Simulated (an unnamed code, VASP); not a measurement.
## TaN: VASP beside the unnamed code

One calculation is typed for both programs; each brings its own data sets. How far apart do they land? The cell is taken from a series of runs on this material, whose earlier steps may have relaxed, scaled, displaced or heated it; both programs get it as it stands.

Main program and level: unnamed code; plane waves, with VASP 6.6.1 beside it; PBEsol.

## Step 1: The starting structure

Symmetry: P4/nmm, No. 129, tetragonal system. Conventional cell: a = 3.093 Å, b = 3.093 Å, c = 4.375 Å, α = 90.00°, β = 90.00°, γ = 90.00°. Nearest to Ta lie 6 N at 2.17 to 2.21 Å. Nearest to N lie 6 Ta at 2.17 to 2.21 Å. Farther neighbours and most contacts between anions are not listed.

As a file:

```
Ta N
1.0
     0.00000   -2.18739   -2.18739
     0.00000    2.18739   -2.18739
     4.37479    0.00000    0.00000
Ta N
2 2
Direct
  0.50000 0.50000 0.99568
  0.00000 0.00000 0.50432
  0.50000 0.50000 0.49086
  0.00000 0.00000 0.00914
```

## Step 2: VASP: single point, PBEsol, pair 1

With cell and atoms fixed, the geometry can't cause a difference; cores, projectors, grids and the points listed under the comparison can.

Lines of VASP's logs that name or quote its potential files are left out.

The input, INCAR:

```
SYSTEM = TaN
PREC = Accurate
ENCUT = 600
EDIFF = 1E-06
NELM = 120
ISMEAR = 1
SIGMA = 0.2
LREAL = .FALSE.
ALGO = Normal
GGA = PS
NBANDS = 22
LASPH = .TRUE.
LORBIT = 11
LWAVE = .FALSE.
LCHARG = .FALSE.
ISIF = 2
GGA_COMPAT = .FALSE.
KPAR = 2
```

The input, POSCAR:

```
TaN
1.0
    0.0000000000     -2.1873937018     -2.1873937018
    0.0000000000      2.1873937018     -2.1873937018
    4.3747874036      0.0000000000      0.0000000000
Ta N
2 2
Direct
    0.5000000000      0.5000000000      0.9956814614
    0.0000000000      0.0000000000      0.5043185386
    0.5000000000      0.5000000000      0.4908566986
    0.0000000000      0.0000000000      0.0091433014
```

The input, KPOINTS:

```
Automatic mesh
0
Gamma
14 14 10
0 0 0
```

Potentials, in the order of the species: Ta_pv and N (PBE family, release 64).

Command:

```sh
$ mpirun -np 2 vasp_std
```

Numbers of over 12 decimals in the logs are rounded to 6 here.

What it wrote:

```text
[banner, memory and clock lines left out]
running    2 mpi-ranks, on    1 nodes
 distrk:  each k-point on    1 cores,    2 groups
 distr:  one band on    1 cores,    1 groups

 POSCAR found type information on POSCAR TaN
 POSCAR found :  2 types and       4 ions
|                                                                             |
|               ----> ADVICE to this user running VASP <----                  |
|                                                                             |
|     You enforced a specific xc type in the INCAR file but a different       |
|     [... a line on the potential file left out ...]
|     I HOPE YOU KNOW WHAT YOU ARE DOING!                                     |
|                                                                             |

 LDA part: xc-table for (Slater+PW92), standard interpolation
 POSCAR, INCAR and KPOINTS ok, starting setup
 FFT: planning ... GRIDC
 FFT: planning ... GRID_SOFT
 FFT: planning ... GRID
 WAVECAR not read
 entering main loop
       N       E                     dE             d eps       ncg     rms          rms(c)
DAV:   1     0.277253847586E+03    0.27725E+03   -0.19342E+04  9504   0.173E+03
DAV:   2    -0.363214067424E+02   -0.31358E+03   -0.30032E+03 10960   0.466E+02
DAV:   3    -0.517336666310E+02   -0.15412E+02   -0.14936E+02 12134   0.954E+01
DAV:   4    -0.520154211116E+02   -0.28175E+00   -0.27915E+00 11566   0.123E+01
DAV:   5    -0.520215663041E+02   -0.61452E-02   -0.61386E-02 12176   0.138E+00    0.355E+01
DAV:   6    -0.466583343374E+02    0.53632E+01   -0.26186E+01 11420   0.353E+01    0.158E+01
DAV:   7    -0.465019356298E+02    0.15640E+00   -0.12369E+00 11178   0.737E+00    0.887E+00
DAV:   8    -0.464513785378E+02    0.50557E-01   -0.20662E-01 11148   0.335E+00    0.769E-01
DAV:   9    -0.464443553728E+02    0.70232E-02   -0.34945E-02 11578   0.107E+00    0.237E-01
DAV:  10    -0.464441908295E+02    0.16454E-03   -0.37950E-03 11584   0.532E-01    0.931E-02
DAV:  11    -0.464440322084E+02    0.15862E-03   -0.49531E-04 11682   0.163E-01    0.203E-02
DAV:  12    -0.464440321628E+02    0.45609E-07   -0.52197E-05 11538   0.492E-02    0.460E-03
DAV:  13    -0.464440315396E+02    0.62314E-06   -0.12477E-06  7658   0.850E-03
   1 F= -.46444032E+02 E0= -.46444108E+02  d E =0.230586E-03
```

Hardware: 2 MPI ranks of AMD EPYC 9R14 (Zen 4), shared host.

Parts of OUTCAR (step 2):

```text
ion  position               nearest neighbor table
   1  0.500  0.500  0.996-   3 2.17   4 2.19   4 2.19   4 2.19   4 2.19   3 2.21   2 3.07   2 3.07
                             2 3.07   2 3.07   2 3.12   2 3.12   2 3.12   2 3.12
   2  0.000  0.000  0.504-   4 2.17   3 2.19   3 2.19   3 2.19   3 2.19   4 2.21   1 3.07   1 3.07
                             1 3.07   1 3.07   1 3.12   1 3.12   1 3.12   1 3.12
   3  0.500  0.500  0.491-   1 2.17   2 2.19   2 2.19   2 2.19   2 2.19   1 2.21
   4  0.000  0.000  0.009-   2 2.17   1 2.19   1 2.19   1 2.19   1 2.19   2 2.21

  LATTYP: Found a simple tetragonal cell.
 ALAT       =     3.0934418393
 C/A-ratio  =     1.4142135624

 Subroutine GETGRP returns: Found 16 space group operations
 (whereof  8 operations were pure point group operations)

The static configuration has the point symmetry C_4v.
 The point group associated with its full space group is D_4h.

 Found    216 irreducible k-points:

   k-points           NKPTS =    216   k-points in BZ     NKDIM =    216   number of bands    NBANDS=     22

   dimension x,y,z NGX =    28 NGY =   28 NGZ =   36
   dimension x,y,z NGXF=    56 NGYF=   56 NGZF=   72

   ENCUT  =  600.0 eV  44.10 Ry    6.64 a.u.   6.18  6.18  8.74*2*pi/ulx,y,z

   NELECT =      32.0000    total number of electrons

 k-points in reciprocal lattice and weights: Automatic mesh
   0.00000000  0.00000000  0.00000000       0.001
   0.07142857  0.00000000  0.00000000       0.002
   0.14285714  0.00000000  0.00000000       0.002
   0.21428571  0.00000000  0.00000000       0.002
   0.28571429  0.00000000  0.00000000       0.002
   0.35714286  0.00000000  0.00000000       0.002
   0.42857143  0.00000000  0.00000000       0.002
   0.50000000  0.00000000  0.00000000       0.001
   0.07142857  0.07142857  0.00000000       0.002
[...]
0.50000000  0.42857143  0.50000000       0.002
   0.50000000  0.50000000  0.50000000       0.001

 average (electrostatic) potential at core
       1 -34.3953       2 -34.3953       3 -61.1855       4 -61.1855

 E-fermi :   9.5235

 k-point     1 :       0.0000    0.0000    0.0000
  band No.  band energies     occupation
    ...
     15       5.7242      2.00000
     16       7.3821      2.00000
     17       7.4130      2.00000
     18       7.4130      2.00000
     19       9.5816      0.53099
     20       9.6104      0.33581
     21      11.2159     -0.00000
     22      11.6991     -0.00000

 k-point     2 :       0.0714    0.0000    0.0000
  band No.  band energies     occupation
    ...
     14       5.3586      2.00000
     15       5.5418      2.00000
     16       7.4636      2.00000
     17       7.5630      2.00000
     18       7.6807      2.00000
     19       9.7862     -0.06878
     20      10.0792     -0.00061
     21      11.4821     -0.00000
     22      12.0299     -0.00000

 k-point     3 :       0.1429    0.0000    0.0000
  band No.  band energies     occupation
    ...
     14       5.0044      2.00000
     15       5.8733      2.00000
     16       7.6241      2.00000
     17       7.8952      2.00000
     18       8.2738      2.00000
     19      10.1155     -0.00023
     20      11.2230     -0.00000
     21      12.2407     -0.00000
     22      12.8087     -0.00000

  Total        0.4734522      0.1797278      0.1797278     -0.0000000      0.0000000      0.0000000
  in kB       18.1194871      6.8783605      6.8783605     -0.0000000      0.0000000      0.0000000
  external PRESSURE =      10.6254027 kB  Pullay stress =       0.0000000 kB

  energy-cutoff  :      600.00
  volume of cell :       41.86
      direct lattice vectors                 reciprocal lattice vectors
     0.000000000 -2.187393702 -2.187393702     0.000000000 -0.228582536 -0.228582536
     0.000000000  2.187393702 -2.187393702     0.000000000  0.228582536 -0.228582536
     4.374787404  0.000000000  0.000000000     0.228582536  0.000000000  0.000000000

 POSITION                                       TOTAL-FORCE (eV/Angst)
 -----------------------------------------------------------------------------------
      4.35589      0.00000     -2.18739        -0.739486     -0.000000     -0.000000
      2.20629      0.00000      0.00000         0.739486      0.000000      0.000000
      2.14739      0.00000     -2.18739        -0.051934     -0.000000      0.000000
      0.04000      0.00000      0.00000         0.051934      0.000000     -0.000000
 -----------------------------------------------------------------------------------
    total drift:                               -0.000000      0.000000     -0.000000

  FREE ENERGIE OF THE ION-ELECTRON SYSTEM (eV)
  ---------------------------------------------------
  free  energy   TOTEN  =       -46.4440315396 eV

  energy  without entropy=      -46.4442621261  energy(sigma->0) =      -46.44410840

 total charge
# of ion       s       p       d       tot
------------------------------------------
    1        0.278   6.232   2.478   8.989
    2        0.278   6.232   2.478   8.989
    3        1.220   2.531   0.000   3.751
    4        1.220   2.531   0.000   3.751
--------------------------------------------------
tot          2.996  17.526   4.957  25.479

[... 3 further parts left out ...]
```

The run ends at a pressure of 1.06 GPa, with forces up to 0.74 eV/Å.

## Step 3: unnamed code: single point, PBEsol, pair 1

The unnamed code runs on its PAW soft_1 files.

The same cell, functional, mesh and smearing now go to the unnamed code, which takes its cutoff from its data sets.

The input, input.yaml:

```yaml
crystal:
  lattice:
    - [0.0, -2.1873937018, -2.1873937018]
    - [0.0, 2.1873937018, -2.1873937018]
    - [4.3747874036, 0.0, 0.0]
  atoms:
    - { symbol: Ta, position: [0.5, 0.5, -0.0043185386] }
    - { symbol: Ta, position: [0.0, 0.0, 0.5043185386] }
    - { symbol: "N", position: [0.5, 0.5, 0.4908566986] }
    - { symbol: "N", position: [0.0, 0.0, 0.0091433014] }
kpoints:
  mp_grid: { grid: [14, 14, 10] }
hamiltonian:
  xc: pbesol
  pseudopotentials: { kind: paw, paw: { folder: soft_1 }, xc_functional: pbe }
scf:
  occupations: { method: methfessel_paxton, width: 0.2 }
output:
  forces: true
  stress: true
  eigenvalues: true
```

Command:

```sh
$ dft run input.yaml --threads 4 --pin off --max-ram 10240MiB --backend cpu --events-out ev --progress --plain --runs-dir out
```

What it wrote:

```text
Engine: dft, aarch64-unknown-linux-gnu
Pseudopotentials: kind: paw
Pseudopotential: Ta, paw, valence charge 13, recommended cutoff 420 eV (normal), soft_1/Ta.paw
Pseudopotential: N, paw, valence charge 5, recommended cutoff 420 eV (normal), soft_1/N.paw
Functional definition: PBEsol
  exchange = pbesol_x
  correlation = pbesol_c
Crystal: 4 atoms, lattice volume = 41.864 Å³
Basis set: ecut = 420 eV, 823 PW (Γ), exchange–correlation on 48×48×60 points (8 copies of the dense FFT grid, shifted against one another)
Bands: 22, of which v1, the nominal top of the filled ones, is band 18 counted from 1 (17 counted from 0)
Symmetry: 16 space group operations
Space group: P4/nmm (ITA 129), of the structure as read, at distance tolerance 3.5e-5 Å
k-points: 216 of 1960
Non-local potential: Ta, projectors of the file, l = 0: 3, l = 1: 2, l = 2: 2, l = 3: 1
Non-local potential: N, projectors of the file, l = 0: 2, l = 1: 2, l = 2: 1
PAW form: soft (Blöchl's): semilocal exchange-correlation on the pseudo side does not see the compensation charge
PAW frozen core: Ta, regenerated for the run's functional, and the local potential with it (the file was generated under x = pbe(κ = 0.804, μ = 0.219515), c = pbe(β = 0.066725))
PAW frozen core: N, regenerated for the run's functional, and the local potential with it (the file was generated under x = pbe(κ = 0.804, μ = 0.219515), c = pbe(β = 0.066725))
PAW one-centre angular grid: Ta, 590 points (default); XC on 64 Gauss nodes
PAW one-centre angular grid: N, 110 points (default); XC on 64 Gauss nodes
Initial density: superposition of atomic densities (chi_scale 0.1, normalization cell, long waves kept (reshape's long-wave potential 0.00 eV rms))
Initial wavefunctions: pseudopotential atomic-orbital guess
Functional: x = pbesol(κ = 0.804, μ = 0.123457), c = pbesol(β = 0.046)
SCF iter   1: F=—  HF=-20376.164510 eV  |F-HF|=—  |Δ(HF+E_count)|=         —  Δρ=4.84e-2  dr2=9.74e-1  ethr=3.10e-3  ⟨swp⟩=5.0  Hψ=42008  notcnv=0
automatic band count: the SCF goes on with 26 bands, as 22 were too few: the levels above may hold too much charge
preconditioner: auto → Kerker (q_TF=auto, 2.661 Å⁻¹)  [metal: Δε(μ)=0.034 eV  Ē_g=11.495 eV  σ=0.200 eV  W_gap=0.14  n_scr=14 (ndim 8)  ℏωp=25.7 eV  f_vac=0.000  D(μ)=1.44/eV (n_scr^D=14)]
SCF iter   2: F=—  HF=-20376.049299 eV  |F-HF|=—  |Δ(HF+E_count)|=   1.15e-1  S|Δr|=    0.00e0  Δρ=2.88e-2  dr2=3.31e-1  ethr=2.71e-3  ⟨swp⟩=1.0  Hψ=7344  notcnv=0
SCF iter   3: F=—  HF=-20375.982351 eV  |F-HF|=—  |Δ(HF+E_count)|=   6.69e-2  S|Δr|=    0.00e0  Δρ=4.02e-3  dr2=4.81e-3  ethr=9.20e-4  ⟨swp⟩=2.0  Hψ=7040  notcnv=0
SCF iter   4: F=—  HF=-20375.981030 eV  |F-HF|=—  |Δ(HF+E_count)|=   1.32e-3  S|Δr|=    0.00e0  Δρ=4.52e-4  dr2=9.19e-5  ethr=1.34e-5  ⟨swp⟩=2.4  Hψ=8114  notcnv=0  defer=141
SCF iter   5: F=—  HF=-20375.981068 eV  |F-HF|=—  |Δ(HF+E_count)|=   3.81e-5  S|Δr|=    0.00e0  Δρ=1.08e-4  dr2=8.24e-6  ethr=2.55e-7  ⟨swp⟩=2.0  Hψ=7296  notcnv=0  defer=374
SCF iter   6: F=—  HF=-20375.981066 eV  |F-HF|=—  |Δ(HF+E_count)|=   1.95e-6  S|Δr|=    0.00e0  Δρ=2.25e-5  dr2=4.74e-7  ethr=2.29e-8  ⟨swp⟩=2.0  Hψ=6989  notcnv=0  defer=388
SCF iter   7: F=-20375.981066 eV  HF=-20375.981066 eV  |F-HF|=1.82e-9  |Δ(HF+E_count)|=   1.33e-7  S|Δr|=    0.00e0  Δρ=4.22e-6  dr2=5.15e-9  ethr=2.78e-10  ⟨swp⟩=9.0  Hψ=23707  notcnv=0
SCF 1 converged in 7 iterations: F = -20375.981066 eV  dr2 = 5.15e-9
  greatest PAW one-centre occupation: 0.999 electrons in one spin orbital (limit 2), on the Ta atom at site 1 (counted from 0), in its partial waves of l = 0
SCF converged after 7 iterations
Stability not checked: this state was not tested for a lower state beside it, because cold or Methfessel-Paxton smearing, or corrected tetrahedra, fill the levels in a way that the test cannot read (fill_not_monotonic; see scf.lower_state_search)
Free energy (F): -20375.981066 eV
Harris-Foulkes:  -20375.981066 eV  (|F-HF|=1.82e-9)
Internal energy: -20375.981383 eV  (E = F + TS)
E sigma→0 (E₀):  -20375.981145 eV
Entropy (-TS):   0.000317 eV (0.079 meV/atom)
Fermi energy:    21.751416 eV
--- Per-component energies (eV) ---
  E_band       = -85.283636
  E_kinetic    = 1051.357918
  E_local      = -1119.563482  (includes V_loc(G=0)·N_el)
  E_nonlocal   = 52.984003
  E_hartree    = 401.005232
  E_xc         = -758.767675
  E_vxc        = -621.441379  (∫ρ·V_xc dr)
  E_paw        = -16609.454261  (= ΣΔE_a)
  E_vpaw       = -250.632633  (= ΣTr[D̂ρ^β])
  E_aug_tail   = 0.001807  (compensation charges beyond the density's cutoff)
  E_ewald      = -3394.028548
  E_core_change = 0.483623  (= ΣΔE_core)
  E_smearing   = 0.000317  (= −TS)
  E_closure    = 0.000000  (closes the sum)
  Σ components = -20375.981066   (vs F -20375.981066, Δ=0.00e0)
--- Forces (eV/Å), atoms counted from 1 ---
  atom   1  Ta    -0.72971399     0.00000000     0.00000000
  atom   2  Ta     0.72971399    -0.00000000     0.00000000
  atom   3  N     -0.05593371    -0.00000000     0.00000000
  atom   4  N      0.05593371     0.00000000     0.00000000
  max |Σ_I F_I| component: 2.17e-18 eV/Å
--- Stress (GPa, compression-positive) ---
        0.663461      -0.000000       0.000000
       -0.000000      -0.430094      -0.000000
        0.000000      -0.000000      -0.430094
  P = ⅓ Tr σ = -0.0656 GPa (-0.656 kbar)
--- Band table (eV; the first three rows and the last of 216) ---
  k-point 0: bands = [... 14 lower, 17.9306, 17.9349, 17.9349, 19.6245, 19.6550, 19.6550, 21.8303, 21.8589, ... 4 higher]
  k-point 1: bands = [... 14 lower, 17.2995, 17.7584, 17.7584, 19.4944, 19.9689, 19.9689, 21.8731, 22.3777, ... 4 higher]
  k-point 2: bands = [... 14 lower, 16.9617, 17.4482, 17.4482, 19.1417, 20.6824, 20.6824, 21.9992, 22.9664, ... 4 higher]
  k-point 215: bands = [... 14 lower, 15.1748, 15.1748, 21.1672, 21.1672, 22.0484, 22.0484, 25.4716, 25.4716, ... 4 higher]
```

It took 3.6 s on 4 threads of Arm Neoverse V1, shared host; peak memory 0.46 GiB.

In the SCF lines HF is the Harris–Foulkes energy and dr2 the Hartree energy of the density residual, in eV; the loop may stop once dr2 is under the threshold and the program's other checks hold. Hψ counts applications of the Hamiltonian.

The run ends at a pressure of -0.07 GPa, with forces up to 0.73 eV/Å.

## Step 4: Side by side

Known differences besides the potentials themselves: the data sets hold 36 valence electrons in the unnamed code (on its PAW soft_1 files) and 32 in VASP; the cutoff is 420 eV in the unnamed code and 600 eV in VASP; the unnamed code makes its cores anew for this functional, VASP keeps those of its PBE data sets. Total energies have different zeros and are not compared.

Both answers:

| quantity | unnamed code | VASP | difference |
| --- | --- | --- | --- |
| pressure (GPa) | -0.07 | 1.06 | -1.13 |

Forces (eV/Å; atoms numbered as in POSCAR):

| atom | unnamed code x, y, z | VASP x, y, z |
| --- | --- | --- |
| Ta1 | -0.730, 0.000, 0.000 | -0.739, 0.000, 0.000 |
| Ta2 | 0.730, 0.000, 0.000 | 0.739, 0.000, 0.000 |
| N3 | -0.056, 0.000, 0.000 | -0.052, 0.000, 0.000 |
| N4 | 0.056, 0.000, 0.000 | 0.052, 0.000, 0.000 |

The forces differ by 4.3 meV/Å r.m.s., which is 1.4 % of the r.m.s. force of 0.303 eV/Å (both taken over all components).

## Step 5: unnamed code: single point, PBEsol, pair 2

With cell and atoms fixed, the geometry can't cause a difference; cores, projectors, grids and the points listed under the comparison can.

The cell is taken from a series of runs on this material, whose earlier steps may have relaxed, scaled, displaced or heated it; both programs get it as it stands.

input.yaml, the sections that differ from step 3:

```yaml
crystal:
  lattice:
    - [0.0, -2.1873937018, -2.1873937018]
    - [0.0, 2.1873937018, -2.1873937018]
    - [4.3747874036, 0.0, 0.0]
  atoms:
    - { symbol: Ta, position: [0.5, 0.5, -0.0086370772] }
    - { symbol: Ta, position: [0.0, 0.0, 0.5086370772] }
    - { symbol: "N", position: [0.5, 0.5, 0.4817133971] }
    - { symbol: "N", position: [0.0, 0.0, 0.0182866029] }
# kpoints, hamiltonian, scf, output: as in step 3
```

What it wrote:

```text
[...]
Crystal: 4 atoms, lattice volume = 41.864 Å³
Basis set: ecut = 420 eV, 823 PW (Γ), exchange–correlation on 48×48×60 points (8 copies of the dense FFT grid, shifted against one another)
Bands: 22, of which v1, the nominal top of the filled ones, is band 18 counted from 1 (17 counted from 0)
Symmetry: 16 space group operations
[...]
k-points: 216 of 1960
[...]
k-point 0: bands = [... 14 lower, 17.9360, 17.9568, 17.9568, 19.6299, 19.7401, 19.7401, 21.8247, 21.9345, ... 4 higher]
  k-point 1: bands = [... 14 lower, 17.3113, 17.8134, 17.8134, 19.4999, 20.0295, 20.0295, 21.8672, 22.4459, ... 4 higher]
  k-point 2: bands = [... 14 lower, 16.8436, 17.5581, 17.5581, 19.1479, 20.7042, 20.7042, 21.9923, 22.9942, ... 4 higher]
  k-point 215: bands = [... 14 lower, 15.4037, 15.4037, 20.7734, 20.7734, 22.5342, 22.5342, 25.4619, 25.4619, ... 4 higher]
[key lines of the parts left out:]
SCF converged after 7 iterations
Free energy (F): -20376.015775 eV
Fermi energy:    21.685672 eV
P = ⅓ Tr σ = -0.0173 GPa (-0.173 kbar)
```

Elapsed: 3.6 s, on 4 threads of Arm Neoverse V1, shared host; peak memory 0.46 GiB.

The run ends at a pressure of -0.02 GPa, with forces up to 1.1 eV/Å.

(Part 1 of 2 ends here.)

[Lines on the potential files, build, host, timing and source positions are cut from VASP's logs without a mark.]

[Logs are printed without paths, hosts, clocks, repeated set-up lines and the standing remarks that a program may print on its own settings, such as how far it seeks lower states.]

[Hosts, paths, dates, database ids (printed as entryN), source tags and the programs' standing remarks are cut or masked in the printed files.]

[VASP runs that did not converge can be left out without a line of their own.]
